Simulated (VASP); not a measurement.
# Sr2ZnBi2 (P-6m2) in VASP: single point with PBEsol

Aim: the single point of Sr2ZnBi2 with PBEsol.

All numbers are computed with VASP 6.6.1; they aren't measurements. Logs are shortened: lines on timing, memory, paths and dates and some standing lists are left out, and cuts for length are marked.

## (1) The cell of the first run

Symmetry: P-6m2, No. 187, hexagonal system. Conventional cell: a = 5.203 Å, b = 5.203 Å, c = 8.711 Å, α = 90.00°, β = 90.00°, γ = 120.00°. Within 4.5 Å of Sr (site symmetry 3m) lie 1 Sr at 3.45 Å and 6 Bi at 3.46 to 3.99 Å and 3 Zn at 3.99 Å. Within 4.0 Å of Zn (site symmetry -6m2) lie 3 Bi at 3.00 Å and 6 Sr at 3.99 Å. Bi (site symmetry -6m2) has 6 Sr at 3.46 Å and 2 Zn at 4.36 Å within 4.6 Å. Bi (site symmetry -6m2) has 3 Zn at 3.00 Å and 6 Sr at 3.99 Å within 4.0 Å.

## (2) Single point, PBEsol (strained and its atoms moved)

File INCAR:

```
ALGO     = Fast           # electronic algorithm
EDIFF    = 1E-6           # SCF threshold, eV
ENCUT    = 520            # plane-wave cutoff, eV
GGA      = PS             # functional
ISIF     = 2              # what is computed and relaxed
ISMEAR   = 0              # smearing method
LASPH    = True           # aspherical terms in the spheres
LCHARG   = True           # write CHGCAR
LELF     = True           # ELF
LREAL    = False          # projectors in reciprocal space
LVHAR    = True         
LWAVE    = False          # write WAVECAR
NBANDS   = 39             # bands
NELM     = 100            # most SCF steps
PREC     = Accurate       # precision mode
SIGMA    = 0.1            # smearing width, eV
```

File KPOINTS:

```
k-points
0
Gamma
  9 9 4
```

File POSCAR:

```
Sr2ZnBi2
1.0
    5.2026529946      0.0000000000      0.0000000000
   -2.6013264973      4.5056296604      0.0000000000
    0.0000000000      0.0000000000      8.7105560243
Sr Zn Bi
2 1 2
Direct
    0.3333333333      0.6666666667      0.6979671329
    0.3333333333      0.6666666667      0.3020328671
    0.0000000000      0.0000000000      0.0000000000
    0.0000000000      0.0000000000      0.5000000000
    0.6666666667      0.3333333333      0.0000000000
```

Potentials or basis: VASP PAW PBE potentials, release 64 (Sr_sv, Zn, Bi_d).

Started as:

```bash
cat potpaw_PBE.64/Sr_sv/POTCAR potpaw_PBE.64/Zn/POTCAR potpaw_PBE.64/Bi_d/POTCAR > POTCAR
mpirun -np 1 vasp_std > vasp.out
```

OUTCAR:

```text
EDIFF = 1E-6
   ENCUT = 520
   GGA = PS
   ISIF = 2
   ISMEAR = 0
   LASPH = True
   LREAL = False
   NELM = 100
   PREC = Accurate

 ion  position               nearest neighbor table
   1  0.333  0.667  0.698-   2 3.45   4 3.46   4 3.46   4 3.46   3 3.99   5 3.99   5 3.99   3 3.99
                             3 3.99   5 3.99
   2  0.333  0.667  0.302-   1 3.45   4 3.46   4 3.46   4 3.46   3 3.99   5 3.99   5 3.99   3 3.99
                             3 3.99   5 3.99
   3  0.000  0.000  0.000-   5 3.00   5 3.00   5 3.00   1 3.99   2 3.99   1 3.99   2 3.99   1 3.99
                             2 3.99
   4  0.000  0.000  0.500-   1 3.46   2 3.46   1 3.46   2 3.46   1 3.46   2 3.46
   5  0.667  0.333  0.000-   3 3.00   3 3.00   3 3.00   2 3.99   1 3.99   2 3.99   1 3.99   1 3.99
                             2 3.99

  LATTYP: Found a hexagonal cell.
 ALAT       =     5.2026529946
 C/A-ratio  =     1.6742527386

  Lattice vectors:

 A1 = (   5.2026529946,   0.0000000000,   0.0000000000)
 A2 = (  -2.6013264973,   4.5056296604,   0.0000000000)
 A3 = (   0.0000000000,   0.0000000000,   8.7105560243)

Analysis of symmetry for initial positions (statically):
=====================================================================
 Subroutine PRICEL returns:
 Original cell was already a primitive cell.

 Routine SETGRP: Setting up the symmetry group for a
 hexagonal supercell.

 Subroutine GETGRP returns: Found 12 space group operations
 (whereof 12 operations were pure point group operations)
 out of a pool of 24 trial point group operations.

The static configuration has the point symmetry D_3h.

Analysis of symmetry for dynamics (positions and initial velocities):
=====================================================================
 Subroutine PRICEL returns:
 Original cell was already a primitive cell.

 Routine SETGRP: Setting up the symmetry group for a
 hexagonal supercell.

 Subroutine GETGRP returns: Found 12 space group operations
 (whereof 12 operations were pure point group operations)
 out of a pool of 24 trial point group operations.

The dynamic configuration has the point symmetry D_3h.

 Subroutine INISYM returns: Found 12 space group operations
 (whereof 12 operations are pure point group operations),
 and found     1 'primitive' translations

----------------------------------------------------------------------------------------

                                     Primitive cell

  volume of cell :     204.1861

  direct lattice vectors                    reciprocal lattice vectors
     5.202652995  0.000000000  0.000000000     0.192209629  0.110972281  0.000000000
    -2.601326497  4.505629660  0.000000000     0.000000000  0.221944562  0.000000000
     0.000000000  0.000000000  8.710556024     0.000000000  0.000000000  0.114803234

  length of vectors
     5.202652995  5.202652995  8.710556024     0.221944562  0.221944562  0.114803234

  position of ions in fractional coordinates (direct lattice)
     0.333333333  0.666666667  0.697967133
     0.333333333  0.666666667  0.302032867
     0.000000000  0.000000000  0.000000000
     0.000000000  0.000000000  0.500000000
     0.666666667  0.333333333  0.000000000

  ion indices of the primitive-cell ions
   primitive index   ion index
                 1           1
                 2           2
                 3           3
                 4           4
                 5           5

----------------------------------------------------------------------------------------

 KPOINTS: k-points

Automatic generation of k-mesh.
 Grid dimensions read from file:
 generate k-points for:    9    9    4

 Generating k-lattice:

  Cartesian coordinates                     Fractional coordinates (reciprocal lattice)
     0.021356625  0.012330253  0.000000000     0.111111111  0.000000000  0.000000000
     0.000000000  0.024660507  0.000000000     0.000000000  0.111111111  0.000000000
     0.000000000  0.000000000  0.028700808     0.000000000  0.000000000  0.250000000

  Length of vectors
     0.024660507  0.024660507  0.028700808

  Shift w.r.t. Gamma in fractional coordinates (k-lattice)
     0.000000000  0.000000000  0.000000000

 Subroutine IBZKPT returns following result:
 ===========================================

 Found     36 irreducible k-points:

 Following reciprocal coordinates:
            Coordinates               Weight
  0.000000  0.000000  0.000000      1.000000
  0.111111  0.000000  0.000000      6.000000
  0.222222  0.000000  0.000000      6.000000
  0.333333  0.000000  0.000000      6.000000
  0.444444  0.000000  0.000000      6.000000
  0.111111  0.111111  0.000000      6.000000
[... 16 lines left out ...]
  0.333333  0.222222  0.250000     24.000000
  0.333333  0.333333  0.250000      4.000000
 [... further k-points ...]
   k-points           NKPTS =     36   k-points in BZ     NKDIM =     36   number of bands    NBANDS=     39
   number of dos      NEDOS =    301   number of ions     NIONS =      5
   total plane-waves  NPLWV = 112000
   dimension x,y,z NGX =    40 NGY =   40 NGZ =   70
   dimension x,y,z NGXF=    80 NGYF=   80 NGZF=  140
   ions per type =               2   1   2
   NGX,Y,Z   is equivalent  to a cutoff of  12.78, 12.78, 13.36 a.u.
   NGXF,Y,Z  is equivalent  to a cutoff of  25.56, 25.56, 26.72 a.u.
 SYSTEM =  unknown system
   PREC   = accura    normal or accurate (medium, high low for compatibility)
   ISTART =      0    job   : 0-new  1-cont  2-samecut
   ICHARG =      2    charge: 1-file 2-atom 10-const
   ISPIN  =      1    spin polarized calculation?
   LNONCOLLINEAR =      F non collinear calculations
   LSORBIT =      F    spin-orbit coupling
   LASPH  =      T    aspherical Exc in radial PAW
   ENCUT  =  520.0 eV  38.22 Ry    6.18 a.u.   9.67  9.67 16.20*2*pi/ulx,y,z
   NELM   =    100;   NELMIN=  2; NELMDL= -5     # of ELM steps
   EDIFF  = 0.1E-05   stopping-criterion for ELM
   LREAL  =      F    real-space projection
   EDIFFG = 0.1E-04   stopping-criterion for IOM
   NSW    =      0    number of steps for IOM
   IBRION =     -1    ionic relax: 0-MD 1-quasi-New 2-CG
   NFREE  =      0    steps in history (QN), initial steepest desc. (CG)
   ISIF   =      2    stress and relaxation
   ISYM   =      2    0-nonsym 1-usesym 2-fastsym
   POTIM  = 0.5000    time-step for ionic-motion
   TEBEG  =    0.0;   TEEND  =   0.0 temperature during run
   PSTRESS=    0.0 pullay stress
   NELECT =      62.0000    total number of electrons
   NUPDOWN=      -1.0000    fix difference up-down
   EMIN   =  10.00;   EMAX   =-10.00  energy-range for DOS
   EFERMI =   0.00;   METHOD = LEGACY
   ISMEAR =     0;   SIGMA  =   0.10  broadening in eV -4-tet -1-fermi 0-gaus
   EFERMI_NEDOS =   21; number of points for ismear=-14 and -15
   IALGO  =     68    algorithm
   IMIX   =      4    mixing-type and parameters
     AMIX     =   0.40;   BMIX     =  1.00
     AMIX_MAG =   1.60;   BMIX_MAG =  1.00
  volume/ion in A,a.u.               =      40.84       275.58
  Fermi-wavevector in a.u.,A,eV,Ry     =   1.100348  2.079356 16.473462  1.210765
  Thomas-Fermi vector in A             =   2.236757
   LORBIT       =      0    0 simple, 1 ext, 2 COOP (PROOUT), +10 PAW based schemes
   GGA     = PS    functional components
   LHFCALC =     F    Hartree Fock is set to
   AEXX    =    0.0000 exact exchange contribution
   IVDW    =     0    specifies the selected vdW correction
   LEPSILON=     F    determine dielectric tensor
   LRPA    =     F    only Hartree local field effects (RPA)
 non-spin polarized calculation
 RMM-DIIS sequential band-by-band and
 Gauss-broadening in eV      SIGMA  =   0.10
  energy-cutoff  :      520.00
  volume of cell :      204.19
 maximum number of plane-waves:      5529
 NGX is ok and might be reduce to    40
   NGX = 19   NGY = 19   NGZ = 33

 number of electron      61.9999999 magnetization

 Free energy of the ion-electron system (eV)
  ---------------------------------------------------
  ext. energy  EPLUGINS =         0.00000000
  ---------------------------------------------------
  free energy    TOTEN  =       -15.85048148 eV

  energy without entropy =      -15.83728003  energy(sigma->0) =      -15.84388075

 E-fermi :   2.1807     XC(G=0):  -8.3496

 val. band max:        2.1639618140   @ k =   0.1111   0.0000   0.2500
 cond. band min:       2.1834055358   @ k =   0.1111   0.0000   0.0000
 fundamental gap:      0.0194437218
 Fermi energy:         2.1806936516

 k-point     1 :       0.0000    0.0000    0.0000
  band No.  band energies     occupation
      1     -33.5024      2.00000
      2     -33.4688      2.00000
      3     -19.9753      2.00000
      4     -19.9753      2.00000
      5     -19.8798      2.00000
      6     -19.8798      2.00000
[... 31 lines left out ...]
     38       5.3414      0.00000
     39       6.0098      0.00000

 k-point     2 :       0.1111    0.0000    0.0000
  band No.  band energies     occupation
      1     -33.5024      2.00000
      2     -33.4688      2.00000
      3     -19.9754      2.00000
      4     -19.9751      2.00000
      5     -19.8798      2.00000
      6     -19.8798      2.00000
[... 31 lines left out ...]
     38       5.4209      0.00000
     39       5.7064      0.00000

 k-point     3 :       0.2222    0.0000    0.0000
  band No.  band energies     occupation
      1     -33.5022      2.00000
      2     -33.4687      2.00000
      3     -19.9756      2.00000
      4     -19.9746      2.00000
      5     -19.8800      2.00000
      6     -19.8799      2.00000
[... 31 lines left out ...]
     38       5.6438      0.00000
     39       5.6795      0.00000

 k-point     4 :       0.3333    0.0000    0.0000
  band No.  band energies     occupation
      1     -33.5020      2.00000
      2     -33.4685      2.00000
      3     -19.9758      2.00000
      4     -19.9739      2.00000
      5     -19.8803      2.00000
      6     -19.8799      2.00000
[... 31 lines left out ...]
     38       6.0580      0.00000
     39       6.1603      0.00000
[... 754 lines left out ...]
     38       6.0166      0.00000
     39       6.2277      0.00000

 k-point    23 :       0.3333    0.2222    0.2500
  band No.  band energies     occupation
      1     -33.5018      2.00000
      2     -33.4684      2.00000
      3     -19.9753      2.00000
      4     -19.9740      2.00000
      5     -19.8803      2.00000
      6     -19.8801      2.00000
[... 31 lines left out ...]
     38       5.9241      0.00000
     39       6.1392      0.00000

 k-point    24 :       0.3333    0.3333    0.2500
  band No.  band energies     occupation
      1     -33.5017      2.00000
      2     -33.4684      2.00000
      3     -19.9748      2.00000
      4     -19.9745      2.00000
      5     -19.8803      2.00000
      6     -19.8803      2.00000
[... 31 lines left out ...]
     38       6.0124      0.00000
     39       6.0137      0.00000

 [... further k-points ...]

------------------------ aborting loop because EDIFF is reached ----------------------------------------

  FORCE on cell =-STRESS in cart. coord.  units (eV):
  Direction    XX          YY          ZZ          XY          YZ          ZX
  --------------------------------------------------------------------------------------
  -------------------------------------------------------------------------------------
  Total       -7.4173513     -7.4173513     -1.2266660      0.0000000     -0.0000000      0.0000000
  in kB      -58.2013693    -58.2013693     -9.6252202      0.0000000     -0.0000000      0.0000000
  external PRESSURE =     -42.0093196 kB  Pullay stress =       0.0000000 kB

 VOLUME and BASIS-vectors are now :
 -----------------------------------------------------------------------------
  energy-cutoff  :      520.00
  volume of cell :      204.19
      direct lattice vectors                 reciprocal lattice vectors
     5.202652995  0.000000000  0.000000000     0.192209629  0.110972281  0.000000000
    -2.601326497  4.505629660  0.000000000     0.000000000  0.221944562  0.000000000
     0.000000000  0.000000000  8.710556024     0.000000000  0.000000000  0.114803234

 POSITION                                       TOTAL-FORCE (eV/Angst)
 -----------------------------------------------------------------------------------
     -0.00000      3.00375      6.07968         0.000000      0.000000      0.786243
     -0.00000      3.00375      2.63087         0.000000     -0.000000     -0.786243
      0.00000      0.00000      0.00000         0.000000      0.000000      0.000000
      0.00000      0.00000      4.35528        -0.000000      0.000000      0.000000
      2.60133      1.50188      0.00000         0.000000     -0.000000      0.000000
 -----------------------------------------------------------------------------------
    total drift:                                0.000001     -0.000000      0.000000

  FREE ENERGIE OF THE ION-ELECTRON SYSTEM (eV)
  ---------------------------------------------------
  free  energy   TOTEN  =       -15.8504814756 eV

  energy  without entropy=      -15.8372800262  energy(sigma->0) =      -15.84388075
```

It took 23 min on 1 thread of AMD EPYC 7R13, shared host; peak memory 0.48 GiB.

Results:

```
Free energy            : -15.8505 eV
Pressure               : -4.2 GPa
Largest force          : 0.786 eV/Å
Band gap on the k mesh : zero (bands 31 and 32 overlap by 0.27 eV)
```

Forces in eV/Å, atoms in the order of the input:
```
Sr   0.000  0.000  0.786
Sr   0.000  0.000 -0.786
Zn   0.000  0.000  0.000
Bi   0.000  0.000  0.000
Bi   0.000  0.000  0.000
```

Caveat: the cell differs from its parent crystal (strained and its atoms moved); the cell stands under tension; the PAW data sets were made with another functional, which shifts forces and pressure a little; spin-orbit coupling is left out, which moves the levels of the heavy elements.
